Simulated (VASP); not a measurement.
The system is Si.

```
Si
1.0
     2.52700    0.00000    0.00000
    -1.26350    2.18845    0.00000
     0.00000    0.00000    2.37300
Si
1
Direct
  0.00000 0.00000 0.00000
```

This isn't the form of Si at room conditions, which is diamond.

```yaml
Program: VASP 6.6.1
Task: relaxation of cell and atoms
Functional: PBE
Dispersion: D3(BJ)
Potentials_or_basis: VASP PAW PBE potentials, release 64 (Si)
Cutoff: 600 eV
k_mesh: 10 × 10 × 9
Occupations: methfessel-paxton, width 0.1 eV
Spin: no spin polarisation
```

At the start: pressure 15.9 GPa; volume 13.12 Å³/atom.

Q: How do energy, volume and symmetry change on relaxing?

A: Over 5 steps the energy falls by 75.8 meV/atom and the volume is 14.70 Å³/atom (+12.0 %); space group P6/mmm (No. 191, to 0.1 Å) before and after.

Step by step:
| step | energy change (eV) | largest force (eV/Å) | pressure (GPa) | volume (Å³) |
| --- | --- | --- | --- | --- |
| 1 | 0.0000 | 0.0000 | 15.85 | 13.12 |
| 2 | -0.0457 | 0.0000 | -7.35 | 15.75 |
| 3 | -0.0704 | 0.0000 | -0.42 | 14.67 |
| 4 | -0.0755 | 0.0000 | 0.24 | 14.71 |
| 5 | -0.0758 | 0.0000 | 0.15 | 14.70 |

Final structure:
```
CELL_PARAMETERS angstrom
2.65295 0.00000 0.00000
-1.32647 2.29752 0.00000
0.00000 0.00000 2.41235
ATOMIC_POSITIONS crystal
Si 0.00000 0.00000 0.00000
```

Run time: the PBE+D3(BJ) cell relaxation behind this took 8.1 s of wall time on one MPI rank of Intel Xeon 6975P-C (Granite Rapids). The command was `mpirun -np 1 vasp_std > vasp.out`. The host was shared with other jobs, which can slow a run.
